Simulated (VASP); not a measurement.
# TiFe (Pm-3m) in VASP: single point with PBE

Aim: the single point of TiFe with PBE.

Program: VASP 6.6.1. These are calculated values, not measurements. Logs are shortened: lines on timing, memory, paths and dates and some standing lists are left out, and cuts for length are marked.

## Step 1: The crystal as given

It takes space group Pm-3m (No. 221, cubic). The conventional cell has a = 2.954 Å, b = 2.954 Å, c = 2.954 Å, α = 90.00°, β = 90.00°, γ = 90.00°. Ti (site symmetry m-3m) is surrounded by 8 Fe at 2.56 Å. Fe (site symmetry m-3m) has 8 Ti at 2.56 Å as nearest neighbours.

## Step 2: Single point, PBE

Input file INCAR:

```
PREC = Accurate
ENCUT = 520
EDIFF = 1E-6
ISMEAR = 0
SIGMA = 0.1
LREAL = F
LASPH = T
NELM = 100
ALGO = Fast
ISIF = 2
LWAVE = F
LCHARG = F
GGA = PE
NBANDS = 17
```

Input file KPOINTS:

```
regular mesh
0
Gamma
  14 14 14
```

Input file POSCAR:

```
TiFe
1.0
    2.9543493595      0.0000000000      0.0000000000
    0.0000000000      2.9543493595      0.0000000000
    0.0000000000      0.0000000000      2.9543493595
Ti Fe
1 1
Direct
    0.5000000000      0.5000000000      0.5000000000
    0.0000000000      0.0000000000      0.0000000000
```

Potentials or basis: VASP PAW PBE potentials, release 64 (Ti_sv, Fe).

Run with:

```
> cat potpaw_PBE.64/Ti_sv/POTCAR potpaw_PBE.64/Fe/POTCAR > POTCAR
> mpirun -np 1 vasp_std > vasp.out
```

OUTCAR:

```text
PREC = Accurate
   ENCUT = 520
   EDIFF = 1E-6
   ISMEAR = 0
   LREAL = F
   LASPH = T
   NELM = 100
   ISIF = 2
   GGA = PE

 ion  position               nearest neighbor table
   1  0.500  0.500  0.500-   2 2.56   2 2.56   2 2.56   2 2.56   2 2.56   2 2.56   2 2.56   2 2.56

   2  0.000  0.000  0.000-   1 2.56   1 2.56   1 2.56   1 2.56   1 2.56   1 2.56   1 2.56   1 2.56

  LATTYP: Found a simple cubic cell.
 ALAT       =     2.9543493595

  Lattice vectors:

 A1 = (   2.9543493595,   0.0000000000,   0.0000000000)
 A2 = (   0.0000000000,   2.9543493595,   0.0000000000)
 A3 = (   0.0000000000,   0.0000000000,   2.9543493595)

Analysis of symmetry for initial positions (statically):
=====================================================================
 Subroutine PRICEL returns:
 Original cell was already a primitive cell.

 Routine SETGRP: Setting up the symmetry group for a
 simple cubic supercell.

 Subroutine GETGRP returns: Found 48 space group operations
 (whereof 48 operations were pure point group operations)
 out of a pool of 48 trial point group operations.

The static configuration has the point symmetry O_h .

Analysis of symmetry for dynamics (positions and initial velocities):
=====================================================================
 Subroutine PRICEL returns:
 Original cell was already a primitive cell.

 Routine SETGRP: Setting up the symmetry group for a
 simple cubic supercell.

 Subroutine GETGRP returns: Found 48 space group operations
 (whereof 48 operations were pure point group operations)
 out of a pool of 48 trial point group operations.

The dynamic configuration has the point symmetry O_h .

 Subroutine INISYM returns: Found 48 space group operations
 (whereof 48 operations are pure point group operations),
 and found     1 'primitive' translations

----------------------------------------------------------------------------------------

                                     Primitive cell

  volume of cell :      25.7861

  direct lattice vectors                    reciprocal lattice vectors
     2.954349360  0.000000000  0.000000000     0.338484004  0.000000000  0.000000000
     0.000000000  2.954349360  0.000000000     0.000000000  0.338484004  0.000000000
     0.000000000  0.000000000  2.954349360     0.000000000  0.000000000  0.338484004

  length of vectors
     2.954349360  2.954349360  2.954349360     0.338484004  0.338484004  0.338484004

  position of ions in fractional coordinates (direct lattice)
     0.500000000  0.500000000  0.500000000
     0.000000000  0.000000000  0.000000000

  ion indices of the primitive-cell ions
   primitive index   ion index
                 1           1
                 2           2

----------------------------------------------------------------------------------------

 KPOINTS: regular mesh

Automatic generation of k-mesh.
 Grid dimensions read from file:
 generate k-points for:   14   14   14

 Generating k-lattice:

  Cartesian coordinates                     Fractional coordinates (reciprocal lattice)
     0.024177429  0.000000000  0.000000000     0.071428571  0.000000000  0.000000000
     0.000000000  0.024177429  0.000000000     0.000000000  0.071428571  0.000000000
     0.000000000  0.000000000  0.024177429     0.000000000  0.000000000  0.071428571

  Length of vectors
     0.024177429  0.024177429  0.024177429

  Shift w.r.t. Gamma in fractional coordinates (k-lattice)
     0.000000000  0.000000000  0.000000000

 Subroutine IBZKPT returns following result:
 ===========================================

 Found    120 irreducible k-points:

 Following reciprocal coordinates:
            Coordinates               Weight
  0.000000  0.000000  0.000000      1.000000
  0.071429  0.000000  0.000000      6.000000
  0.142857  0.000000  0.000000      6.000000
  0.214286  0.000000  0.000000      6.000000
  0.285714  0.000000  0.000000      6.000000
  0.357143  0.000000  0.000000      6.000000
[... 16 lines left out ...]
  0.285714  0.214286  0.000000     24.000000
  0.357143  0.214286  0.000000     24.000000
 [... further k-points ...]
   k-points           NKPTS =    120   k-points in BZ     NKDIM =    120   number of bands    NBANDS=     17
   number of dos      NEDOS =    301   number of ions     NIONS =      2
   total plane-waves  NPLWV =  13824
   dimension x,y,z NGX =    24 NGY =   24 NGZ =   24
   dimension x,y,z NGXF=    48 NGYF=   48 NGZF=   48
   ions per type =               1   1
   NGX,Y,Z   is equivalent  to a cutoff of  13.51, 13.51, 13.51 a.u.
   NGXF,Y,Z  is equivalent  to a cutoff of  27.01, 27.01, 27.01 a.u.
 SYSTEM =  unknown system
   PREC   = accura    normal or accurate (medium, high low for compatibility)
   ISTART =      0    job   : 0-new  1-cont  2-samecut
   ICHARG =      2    charge: 1-file 2-atom 10-const
   ISPIN  =      1    spin polarized calculation?
   LNONCOLLINEAR =      F non collinear calculations
   LSORBIT =      F    spin-orbit coupling
   LASPH  =      T    aspherical Exc in radial PAW
   ENCUT  =  520.0 eV  38.22 Ry    6.18 a.u.   5.49  5.49  5.49*2*pi/ulx,y,z
   NELM   =    100;   NELMIN=  2; NELMDL= -5     # of ELM steps
   EDIFF  = 0.1E-05   stopping-criterion for ELM
   LREAL  =      F    real-space projection
   EDIFFG = 0.1E-04   stopping-criterion for IOM
   NSW    =      0    number of steps for IOM
   IBRION =     -1    ionic relax: 0-MD 1-quasi-New 2-CG
   NFREE  =      0    steps in history (QN), initial steepest desc. (CG)
   ISIF   =      2    stress and relaxation
   ISYM   =      2    0-nonsym 1-usesym 2-fastsym
   POTIM  = 0.5000    time-step for ionic-motion
   TEBEG  =    0.0;   TEEND  =   0.0 temperature during run
   PSTRESS=    0.0 pullay stress
   NELECT =      20.0000    total number of electrons
   NUPDOWN=      -1.0000    fix difference up-down
   EMIN   =  10.00;   EMAX   =-10.00  energy-range for DOS
   EFERMI =   0.00;   METHOD = LEGACY
   ISMEAR =     0;   SIGMA  =   0.10  broadening in eV -4-tet -1-fermi 0-gaus
   EFERMI_NEDOS =   21; number of points for ismear=-14 and -15
   IALGO  =     68    algorithm
   IMIX   =      4    mixing-type and parameters
     AMIX     =   0.40;   BMIX     =  1.00
     AMIX_MAG =   1.60;   BMIX_MAG =  1.00
  volume/ion in A,a.u.               =      12.89        87.01
  Fermi-wavevector in a.u.,A,eV,Ry     =   1.504145  2.842422 30.782522  2.262452
  Thomas-Fermi vector in A             =   2.615163
   LORBIT       =      0    0 simple, 1 ext, 2 COOP (PROOUT), +10 PAW based schemes
   GGA     = PE    functional components
   LHFCALC =     F    Hartree Fock is set to
   AEXX    =    0.0000 exact exchange contribution
   IVDW    =     0    specifies the selected vdW correction
   LEPSILON=     F    determine dielectric tensor
   LRPA    =     F    only Hartree local field effects (RPA)
 non-spin polarized calculation
 RMM-DIIS sequential band-by-band and
 Gauss-broadening in eV      SIGMA  =   0.10
  energy-cutoff  :      520.00
  volume of cell :       25.79
 maximum number of plane-waves:       739
 NGX is ok and might be reduce to    24
   NGX = 11   NGY = 11   NGZ = 11

 number of electron      20.0000002 magnetization

 Free energy of the ion-electron system (eV)
  ---------------------------------------------------
  ext. energy  EPLUGINS =         0.00000000
  ---------------------------------------------------
  free energy    TOTEN  =       -16.94510461 eV

  energy without entropy =      -16.94221318  energy(sigma->0) =      -16.94365890

 E-fermi :   8.4608     XC(G=0): -12.7531

 val. band max:        8.4520406510   @ k =   0.5000   0.4286   0.1429
 cond. band min:       8.4836642220   @ k =   0.4286   0.4286   0.0000
 fundamental gap:      0.0316235711
 Fermi energy:         8.4607656808

 k-point     1 :       0.0000    0.0000    0.0000
  band No.  band energies     occupation
      1     -48.4532      2.00000
      2     -24.5352      2.00000
      3     -24.5352      2.00000
      4     -24.5352      2.00000
      5       1.0006      2.00000
      6       4.7396      2.00000
[... 9 lines left out ...]
     16      18.1170      0.00000
     17      18.1170      0.00000

 k-point     2 :       0.0714    0.0000    0.0000
  band No.  band energies     occupation
      1     -48.4514      2.00000
      2     -24.5522      2.00000
      3     -24.5341      2.00000
      4     -24.5341      2.00000
      5       1.1062      2.00000
      6       4.7899      2.00000
[... 9 lines left out ...]
     16      17.6270      0.00000
     17      18.3729      0.00000

 k-point     3 :       0.1429    0.0000    0.0000
  band No.  band energies     occupation
      1     -48.4462      2.00000
      2     -24.5998      2.00000
      3     -24.5309      2.00000
      4     -24.5309      2.00000
      5       1.4167      2.00000
      6       4.9386      2.00000
[... 9 lines left out ...]
     16      16.4852      0.00000
     17      19.0709      0.00000

 k-point     4 :       0.2143    0.0000    0.0000
  band No.  band energies     occupation
      1     -48.4388      2.00000
      2     -24.6680      2.00000
      3     -24.5263      2.00000
      4     -24.5263      2.00000
      5       1.9134      2.00000
      6       5.1449      2.00000
[... 9 lines left out ...]
     16      15.1797      0.00000
     17      20.0774      0.00000

 k-point     5 :       0.2857    0.0000    0.0000
  band No.  band energies     occupation
      1     -48.4306      2.00000
      2     -24.7430      2.00000
      3     -24.5212      2.00000
      4     -24.5212      2.00000
      5       2.5641      2.00000
      6       5.3317      2.00000
[... 9 lines left out ...]
     16      14.0173      0.00000
     17      21.2841      0.00000

 k-point     6 :       0.3571    0.0000    0.0000
  band No.  band energies     occupation
      1     -48.4232      2.00000
      2     -24.8099      2.00000
      3     -24.5167      2.00000
      4     -24.5167      2.00000
      5       3.3184      2.00000
      6       5.4046      2.00000
[... 9 lines left out ...]
     16      13.2089      0.00000
     17      22.6204      0.00000

 k-point     7 :       0.4286    0.0000    0.0000
  band No.  band energies     occupation
      1     -48.4180      2.00000
      2     -24.8558      2.00000
      3     -24.5135      2.00000
      4     -24.5135      2.00000
      5       4.0954      2.00000
      6       5.2517      2.00000
[... 9 lines left out ...]
     16      12.8157      0.00000
     17      23.5873      0.00000

 k-point     8 :       0.5000    0.0000    0.0000
  band No.  band energies     occupation
      1     -48.4162      2.00000
      2     -24.8721      2.00000
      3     -24.5124      2.00000
      4     -24.5124      2.00000
      5       4.6890      2.00000
      6       4.8922      2.00000
[... 9 lines left out ...]
     16      12.7135      0.00000
     17      23.5267      0.00000
[... 203 lines left out ...]
      1     -48.4170      2.00000
      2     -24.8006      2.00000
      3     -24.5760      2.00000
      4     -24.5110      2.00000
      5       3.5715      2.00000
      6       5.4723      2.00000
[... 9 lines left out ...]
     16      13.4536      0.00000
     17      20.1944      0.00000

 k-point    20 :       0.4286    0.1429    0.0000
  band No.  band energies     occupation
      1     -48.4119      2.00000
      2     -24.8457      2.00000
      3     -24.5720      2.00000
      4     -24.5075      2.00000
      5       4.2589      2.00000
      6       5.3136      2.00000
[... 9 lines left out ...]
     16      12.8696      0.00000
     17      21.0833      0.00000

 k-point    21 :       0.5000    0.1429    0.0000
  band No.  band energies     occupation
      1     -48.4101      2.00000
      2     -24.8617      2.00000
      3     -24.5706      2.00000
      4     -24.5063      2.00000
      5       4.7388      2.00000
      6       5.0249      2.00000
[... 9 lines left out ...]
     16      12.6897      0.00000
     17      21.5861      0.00000

 k-point    22 :       0.2143    0.2143    0.0000
  band No.  band energies     occupation
      1     -48.4252      2.00000
      2     -24.6620      2.00000
      3     -24.6461      2.00000
      4     -24.5160      2.00000
      5       2.7054      2.00000
      6       5.3527      2.00000
[... 9 lines left out ...]
     16      15.5708      0.00000
     17      17.7377      0.00000

 k-point    23 :       0.2857    0.2143    0.0000
  band No.  band energies     occupation
      1     -48.4174      2.00000
      2     -24.7269      2.00000
      3     -24.6453      2.00000
      4     -24.5101      2.00000
      5       3.2414      2.00000
      6       5.4172      2.00000
[... 9 lines left out ...]
     16      14.6269      0.00000
     17      18.1456      0.00000

 k-point    24 :       0.3571    0.2143    0.0000
  band No.  band energies     occupation
      1     -48.4104      2.00000
      2     -24.7908      2.00000
      3     -24.6386      2.00000
      4     -24.5048      2.00000
      5       3.8235      2.00000
      6       5.3939      2.00000
[... 9 lines left out ...]
     16      13.6041      0.00000
     17      18.9126      0.00000

 [... further k-points ...]

------------------------ aborting loop because EDIFF is reached ----------------------------------------

  FORCE on cell =-STRESS in cart. coord.  units (eV):
  Direction    XX          YY          ZZ          XY          YZ          ZX
  --------------------------------------------------------------------------------------
  -------------------------------------------------------------------------------------
  Total       -0.0828995     -0.0828995     -0.0828995     -0.0000000     -0.0000000     -0.0000000
  in kB       -5.1508271     -5.1508271     -5.1508271     -0.0000000     -0.0000000     -0.0000000
  external PRESSURE =      -5.1508271 kB  Pullay stress =       0.0000000 kB

 VOLUME and BASIS-vectors are now :
 -----------------------------------------------------------------------------
  energy-cutoff  :      520.00
  volume of cell :       25.79
      direct lattice vectors                 reciprocal lattice vectors
     2.954349360  0.000000000  0.000000000     0.338484004  0.000000000  0.000000000
     0.000000000  2.954349360  0.000000000     0.000000000  0.338484004  0.000000000
     0.000000000  0.000000000  2.954349360     0.000000000  0.000000000  0.338484004

 POSITION                                       TOTAL-FORCE (eV/Angst)
 -----------------------------------------------------------------------------------
      1.47717      1.47717      1.47717         0.000000      0.000000      0.000000
      0.00000      0.00000      0.00000         0.000000      0.000000      0.000000
 -----------------------------------------------------------------------------------
    total drift:                                0.000000      0.000000     -0.000000

  FREE ENERGIE OF THE ION-ELECTRON SYSTEM (eV)
  ---------------------------------------------------
  free  energy   TOTEN  =       -16.9451046081 eV

  energy  without entropy=      -16.9422131842  energy(sigma->0) =      -16.94365890
```

It took 52 s on 1 thread of AMD EPYC 9R45 (Zen 5), shared host; peak memory 0.15 GiB.

Results:

```yaml
Free_energy: -16.9451 eV
Pressure: -0.5 GPa
Band_gap_on_the_k_mesh: none (metal or under the smearing width)
```
